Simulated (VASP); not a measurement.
# MgNi3C (Pm-3m) in VASP: single point with LDA

Aim: the single point of MgNi3C with LDA.

Everything below comes from runs of VASP 6.6.1. Logs are shortened: lines on timing, memory, paths and dates and some standing lists are left out, and cuts for length are marked.

## Step 1: The cell of the first run

It takes space group Pm-3m (No. 221, cubic). Conventional cell: a = 3.819 Å, b = 3.819 Å, c = 3.819 Å, α = 90.00°, β = 90.00°, γ = 90.00°. Around Mg (site symmetry m-3m) lie 12 Ni at 2.70 Å. Around Ni (site symmetry 4/mmm) lie 2 C at 1.91 Å. Around C (site symmetry m-3m) lie 6 Ni at 1.91 Å.

## Step 2: Single point, LDA

INCAR

```
  PREC = Accurate
  ENCUT = 520
  EDIFF = 1E-6
  ISMEAR = 0
  SIGMA = 0.1
  LREAL = F
  LASPH = T
  NELM = 100
  ALGO = Normal
  ISIF = 2
  LWAVE = F
  LCHARG = F
  NBANDS = 26
```

KPOINTS

```
Automatic mesh
0
Gamma
  10 10 10
```

POSCAR

```
MgNi3C
1.0
    3.8186365677      0.0000000000      0.0000000000
    0.0000000000      3.8186365677      0.0000000000
    0.0000000000      0.0000000000      3.8186365677
Mg Ni C
1 3 1
Direct
    0.0000000000      0.0000000000      0.0000000000
    0.0000000000      0.5000000000      0.5000000000
    0.5000000000      0.0000000000      0.5000000000
    0.5000000000      0.5000000000      0.0000000000
    0.5000000000      0.5000000000      0.5000000000
```

Potentials or basis: VASP PAW LDA potentials, release 64 (Mg, Ni, C).

Run with:

```bash
$ cat potpaw_LDA.64/Mg/POTCAR potpaw_LDA.64/Ni/POTCAR potpaw_LDA.64/C/POTCAR > POTCAR
$ mpirun -np 1 vasp_std > vasp.out
```

OUTCAR:

```text
PREC = Accurate
   ENCUT = 520
   EDIFF = 1E-6
   ISMEAR = 0
   LREAL = F
   LASPH = T
   NELM = 100
   ISIF = 2

 ion  position               nearest neighbor table
   1  0.000  0.000  0.000-   2 2.70   3 2.70   4 2.70   2 2.70   3 2.70   2 2.70   4 2.70   2 2.70
                             3 2.70   4 2.70   3 2.70   4 2.70
   2  0.000  0.500  0.500-   5 1.91   5 1.91   4 2.70   1 2.70   1 2.70   4 2.70   1 2.70   3 2.70
                             1 2.70   3 2.70   4 2.70   3 2.70   4 2.70   3 2.70
   3  0.500  0.000  0.500-   5 1.91   5 1.91   4 2.70   1 2.70   1 2.70   4 2.70   2 2.70   4 2.70
                             2 2.70   4 2.70   1 2.70   2 2.70   1 2.70   2 2.70
   4  0.500  0.500  0.000-   5 1.91   5 1.91   3 2.70   1 2.70   2 2.70   3 2.70   2 2.70   1 2.70
                             3 2.70   3 2.70   1 2.70   2 2.70   2 2.70   1 2.70
   5  0.500  0.500  0.500-   2 1.91   3 1.91   4 1.91   4 1.91   3 1.91   2 1.91

  LATTYP: Found a simple cubic cell.
 ALAT       =     3.8186365677

  Lattice vectors:

 A1 = (   3.8186365677,   0.0000000000,   0.0000000000)
 A2 = (   0.0000000000,   3.8186365677,   0.0000000000)
 A3 = (   0.0000000000,   0.0000000000,   3.8186365677)

Analysis of symmetry for initial positions (statically):
=====================================================================
 Subroutine PRICEL returns:
 Original cell was already a primitive cell.

 Routine SETGRP: Setting up the symmetry group for a
 simple cubic supercell.

 Subroutine GETGRP returns: Found 48 space group operations
 (whereof 48 operations were pure point group operations)
 out of a pool of 48 trial point group operations.

The static configuration has the point symmetry O_h .

Analysis of symmetry for dynamics (positions and initial velocities):
=====================================================================
 Subroutine PRICEL returns:
 Original cell was already a primitive cell.

 Routine SETGRP: Setting up the symmetry group for a
 simple cubic supercell.

 Subroutine GETGRP returns: Found 48 space group operations
 (whereof 48 operations were pure point group operations)
 out of a pool of 48 trial point group operations.

The dynamic configuration has the point symmetry O_h .

 Subroutine INISYM returns: Found 48 space group operations
 (whereof 48 operations are pure point group operations),
 and found     1 'primitive' translations

----------------------------------------------------------------------------------------

                                     Primitive cell

  volume of cell :      55.6833

  direct lattice vectors                    reciprocal lattice vectors
     3.818636568  0.000000000  0.000000000     0.261873572  0.000000000  0.000000000
     0.000000000  3.818636568  0.000000000     0.000000000  0.261873572  0.000000000
     0.000000000  0.000000000  3.818636568     0.000000000  0.000000000  0.261873572

  length of vectors
     3.818636568  3.818636568  3.818636568     0.261873572  0.261873572  0.261873572

  position of ions in fractional coordinates (direct lattice)
     0.000000000  0.000000000  0.000000000
     0.000000000  0.500000000  0.500000000
     0.500000000  0.000000000  0.500000000
     0.500000000  0.500000000  0.000000000
     0.500000000  0.500000000  0.500000000

  ion indices of the primitive-cell ions
   primitive index   ion index
                 1           1
                 2           2
                 3           3
                 4           4
                 5           5

----------------------------------------------------------------------------------------

 KPOINTS: Automatic mesh

Automatic generation of k-mesh.
 Grid dimensions read from file:
 generate k-points for:   10   10   10

 Generating k-lattice:

  Cartesian coordinates                     Fractional coordinates (reciprocal lattice)
     0.026187357  0.000000000  0.000000000     0.100000000  0.000000000  0.000000000
     0.000000000  0.026187357  0.000000000     0.000000000  0.100000000  0.000000000
     0.000000000  0.000000000  0.026187357     0.000000000  0.000000000  0.100000000

  Length of vectors
     0.026187357  0.026187357  0.026187357

  Shift w.r.t. Gamma in fractional coordinates (k-lattice)
     0.000000000  0.000000000  0.000000000

 Subroutine IBZKPT returns following result:
 ===========================================

 Found     56 irreducible k-points:

 Following reciprocal coordinates:
            Coordinates               Weight
  0.000000  0.000000  0.000000      1.000000
  0.100000  0.000000  0.000000      6.000000
  0.200000  0.000000  0.000000      6.000000
  0.300000  0.000000  0.000000      6.000000
  0.400000  0.000000  0.000000      6.000000
  0.500000  0.000000  0.000000      3.000000
[... 16 lines left out ...]
  0.200000  0.100000  0.100000     24.000000
  0.300000  0.100000  0.100000     24.000000
 [... further k-points ...]
   k-points           NKPTS =     56   k-points in BZ     NKDIM =     56   number of bands    NBANDS=     26
   number of dos      NEDOS =    301   number of ions     NIONS =      5
   total plane-waves  NPLWV =  21952
   dimension x,y,z NGX =    28 NGY =   28 NGZ =   28
   dimension x,y,z NGXF=    56 NGYF=   56 NGZF=   56
   ions per type =               1   3   1
   NGX,Y,Z   is equivalent  to a cutoff of  12.19, 12.19, 12.19 a.u.
   NGXF,Y,Z  is equivalent  to a cutoff of  24.38, 24.38, 24.38 a.u.
 SYSTEM =  unknown system
   PREC   = accura    normal or accurate (medium, high low for compatibility)
   ISTART =      0    job   : 0-new  1-cont  2-samecut
   ICHARG =      2    charge: 1-file 2-atom 10-const
   ISPIN  =      1    spin polarized calculation?
   LNONCOLLINEAR =      F non collinear calculations
   LSORBIT =      F    spin-orbit coupling
   LASPH  =      T    aspherical Exc in radial PAW
   ENCUT  =  520.0 eV  38.22 Ry    6.18 a.u.   7.10  7.10  7.10*2*pi/ulx,y,z
   NELM   =    100;   NELMIN=  2; NELMDL= -5     # of ELM steps
   EDIFF  = 0.1E-05   stopping-criterion for ELM
   LREAL  =      F    real-space projection
[... 7 lines left out ...]
   TEBEG  =    0.0;   TEEND  =   0.0 temperature during run
   PSTRESS=    0.0 pullay stress
   NELECT =      36.0000    total number of electrons
   NUPDOWN=      -1.0000    fix difference up-down
   EMIN   =  10.00;   EMAX   =-10.00  energy-range for DOS
   EFERMI =   0.00;   METHOD = LEGACY
   ISMEAR =     0;   SIGMA  =   0.10  broadening in eV -4-tet -1-fermi 0-gaus
   EFERMI_NEDOS =   21; number of points for ismear=-14 and -15
   IALGO  =     38    algorithm
   IMIX   =      4    mixing-type and parameters
     AMIX     =   0.40;   BMIX     =  1.00
     AMIX_MAG =   1.60;   BMIX_MAG =  1.00
  volume/ion in A,a.u.               =      11.14        75.15
  Fermi-wavevector in a.u.,A,eV,Ry     =   1.415579  2.675056 27.264210  2.003863
  Thomas-Fermi vector in A             =   2.537003
   LORBIT       =      0    0 simple, 1 ext, 2 COOP (PROOUT), +10 PAW based schemes
   GGA     = CA    functional components
   LHFCALC =     F    Hartree Fock is set to
   AEXX    =    0.0000 exact exchange contribution
   IVDW    =     0    specifies the selected vdW correction
   LEPSILON=     F    determine dielectric tensor
   LRPA    =     F    only Hartree local field effects (RPA)
 non-spin polarized calculation
 Gauss-broadening in eV      SIGMA  =   0.10
  energy-cutoff  :      520.00
  volume of cell :       55.68
 maximum number of plane-waves:      1516
   NGX = 15   NGY = 15   NGZ = 15

 number of electron      36.0000081 magnetization

 Free energy of the ion-electron system (eV)
  ---------------------------------------------------
  ext. energy  EPLUGINS =         0.00000000
  ---------------------------------------------------
  free energy    TOTEN  =       -32.72954147 eV

  energy without entropy =      -32.70053661  energy(sigma->0) =      -32.71503904

 E-fermi :   7.3391     XC(G=0): -12.3516

 val. band max:        7.3364529777   @ k =   0.4000   0.4000   0.4000
 cond. band min:       7.3492955595   @ k =   0.3000   0.3000   0.2000
 fundamental gap:      0.0128425818
 Fermi energy:         7.3391467857

 k-point     1 :       0.0000    0.0000    0.0000
  band No.  band energies     occupation
      1      -5.9128      2.00000
      2       1.1955      2.00000
      3       4.0329      2.00000
      4       4.0329      2.00000
      5       4.0329      2.00000
      6       4.0515      2.00000
[... 18 lines left out ...]
     25      12.6224      0.00000
     26      18.9894      0.00000

 k-point     2 :       0.1000    0.0000    0.0000
  band No.  band energies     occupation
      1      -5.8504      2.00000
      2       1.2305      2.00000
      3       3.5571      2.00000
      4       3.7471      2.00000
      5       3.7471      2.00000
      6       4.0679      2.00000
[... 18 lines left out ...]
     25      13.4502      0.00000
     26      18.2966      0.00000

 k-point     3 :       0.2000    0.0000    0.0000
  band No.  band energies     occupation
      1      -5.6762      2.00000
      2       1.2517      2.00000
      3       2.8367      2.00000
      4       3.4661      2.00000
      5       3.4661      2.00000
      6       4.1123      2.00000
[... 18 lines left out ...]
     25      14.6744      0.00000
     26      17.0639      0.00000

 k-point     4 :       0.3000    0.0000    0.0000
  band No.  band energies     occupation
      1      -5.4346      2.00000
      2       0.9715      2.00000
      3       2.5764      2.00000
      4       3.2401      2.00000
      5       3.2401      2.00000
      6       4.1547      2.00000
[... 18 lines left out ...]
     25      15.8424      0.00000
     26      16.1459      0.00000
[... 496 lines left out ...]
      1      -5.7257      2.00000
      2       1.3096      2.00000
      3       3.2491      2.00000
      4       3.2491      2.00000
      5       3.4494      2.00000
      6       4.2110      2.00000
[... 18 lines left out ...]
     25      13.9193      0.00000
     26      16.9315      0.00000

 k-point    23 :       0.2000    0.1000    0.1000
  band No.  band energies     occupation
      1      -5.5519      2.00000
      2       1.3472      2.00000
      3       2.6375      2.00000
      4       3.0519      2.00000
      5       3.2555      2.00000
      6       4.2417      2.00000
[... 18 lines left out ...]
     25      15.1207      0.00000
     26      15.8291      0.00000

 k-point    24 :       0.3000    0.1000    0.1000
  band No.  band energies     occupation
      1      -5.3107      2.00000
      2       1.0534      2.00000
      3       2.4138      2.00000
      4       2.8680      2.00000
      5       3.1005      2.00000
      6       4.2088      2.00000
[... 18 lines left out ...]
     25      15.1471      0.00000
     26      15.6814      0.00000

 [... further k-points ...]
[... 5 lines left out ...]
  --------------------------------------------------------------------------------------
  -------------------------------------------------------------------------------------
  Total       -4.2729141     -4.2729141     -4.2729141     -0.0000000     -0.0000000      0.0000000
  in kB     -122.9446859   -122.9446859   -122.9446859     -0.0000000     -0.0000000      0.0000000
  external PRESSURE =    -122.9446859 kB  Pullay stress =       0.0000000 kB

 VOLUME and BASIS-vectors are now :
 -----------------------------------------------------------------------------
  energy-cutoff  :      520.00
  volume of cell :       55.68
      direct lattice vectors                 reciprocal lattice vectors
     3.818636568  0.000000000  0.000000000     0.261873572  0.000000000  0.000000000
     0.000000000  3.818636568  0.000000000     0.000000000  0.261873572  0.000000000
     0.000000000  0.000000000  3.818636568     0.000000000  0.000000000  0.261873572

 POSITION                                       TOTAL-FORCE (eV/Angst)
 -----------------------------------------------------------------------------------
      0.00000      0.00000      0.00000         0.000000      0.000000      0.000000
      0.00000      1.90932      1.90932         0.000000      0.000000      0.000000
      1.90932      0.00000      1.90932         0.000000      0.000000      0.000000
      1.90932      1.90932      0.00000         0.000000      0.000000      0.000000
      1.90932      1.90932      1.90932         0.000000      0.000000      0.000000
 -----------------------------------------------------------------------------------
    total drift:                                0.000000      0.000000      0.000000

  FREE ENERGIE OF THE ION-ELECTRON SYSTEM (eV)
  ---------------------------------------------------
  free  energy   TOTEN  =       -32.7295414740 eV

  energy  without entropy=      -32.7005366099  energy(sigma->0) =      -32.71503904
```

It took 33 s on 1 thread of AMD EPYC 9R45 (Zen 5), shared host; peak memory 0.17 GiB.

Results:

```
Free energy            : -32.7295 eV
Pressure               : -12.3 GPa
Band gap on the k mesh : none (metal or under the smearing width)
```

Spin polarisation is off, so any magnetic state and its effect on volume and gap are missing.
